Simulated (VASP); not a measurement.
# YTiO3: pressure against volume scale, fitted and tested on a withheld row

System: YTiO3, 4 Y, 4 Ti and 12 O in the cell, space group Pnma. From the study “YTiO3: structure and properties in VASP”.

Method: r2SCAN, no spin polarisation; plane waves and PAW (Y_sv, Ti_sv, O) (VASP 6.6.1). Settings shared by all rows: PAW datasets (Y_sv, Ti_sv, O), PAW release PBE 64, 5×4×5 k-mesh, ENCUT 520 eV, ISMEAR 0, SIGMA 0.05 eV. The other levels ran on the cell relaxed with r2SCAN, and without spin-orbit coupling unless named. Spin-orbit coupling is left out; it would split some degenerate bands. Magnetism was not tested. No search among competing phases was made, and a listed structure need not be the one stable at ambient conditions. All values are for a static lattice at zero temperature.

The table, with one value held back:

```
volume scale  pressure (GPa)
        0.94               ?
        0.96            9.23
        0.98            4.36
           1           -0.01
        1.02           -3.96
        1.04           -7.51
        1.06          -10.71
```

Q: What pressure should the row at volume scale = 0.94 hold? Fit a suitable law to the other rows.

**Law.** The bulk modulus is B = −dP/d ln V, and it changes with volume, so the pressure is fitted as a parabola in u = ln(V/1). In symbols, P = c0 + c1 u + c2 u², with pressure in GPa.

**Fit.** Least squares on 6 rows gives c0 = -0.0070663, c1 = -208.483 and c2 = 428.797.

```
volume scale          u  computed      fit  computed − fit
        0.96  -0.040822      9.23    9.218           0.012
        0.98  -0.020203      4.36    4.380          -0.020
           1          0     -0.01   -0.007          -0.003
        1.02   0.019803     -3.96   -3.967           0.007
        1.04   0.039221     -7.51   -7.524           0.014
        1.06   0.058269    -10.71  -10.699          -0.011
```

At V = 1, where u = 0, the slope gives B = −dP/d ln V = 208 GPa. The fit crosses zero pressure at u = -3.4e-5, V = 1.

Shape and fractional positions are held, so this modulus can lie above that of a cell free to relax.

**Prediction.** At volume scale = 0.94, u = -0.061875, so the law predicts 14.535 GPa. The computed value is 14.64 GPa, 0.105 above the prediction (0.7 % of it). The row lies beyond the fitted rows, so this is an extrapolation. The miss is 8.5 times the rms residual of the fit, 0.012.

Wall times in the study that this comes from, which may hold more runs than are used here (VASP, SCF, r2SCAN, YTiO3, 20 atoms, k-mesh 5×4×5, cutoff 520 eV): 7 runs, 2.9 to 3.3 min each, on 8 MPI ranks of Intel Xeon 6975P-C (Granite Rapids), shared host.

[Lines on the potential files, build, host, timing and source positions are cut from VASP's logs without a mark.]

[Logs are printed without paths, hosts, clocks, repeated set-up lines and the standing remarks that a program may print on its own settings, such as how far it seeks lower states.]

[Hosts, paths, dates, database ids (printed as entryN), source tags and the programs' standing remarks are cut or masked in the printed files.]

[A measured line is paired with the nearest computed mode of its activity, which favours agreement.]

[In band tables of VASP the shares of atoms and orbitals are scaled to a sum of 1 inside the atoms' spheres.]
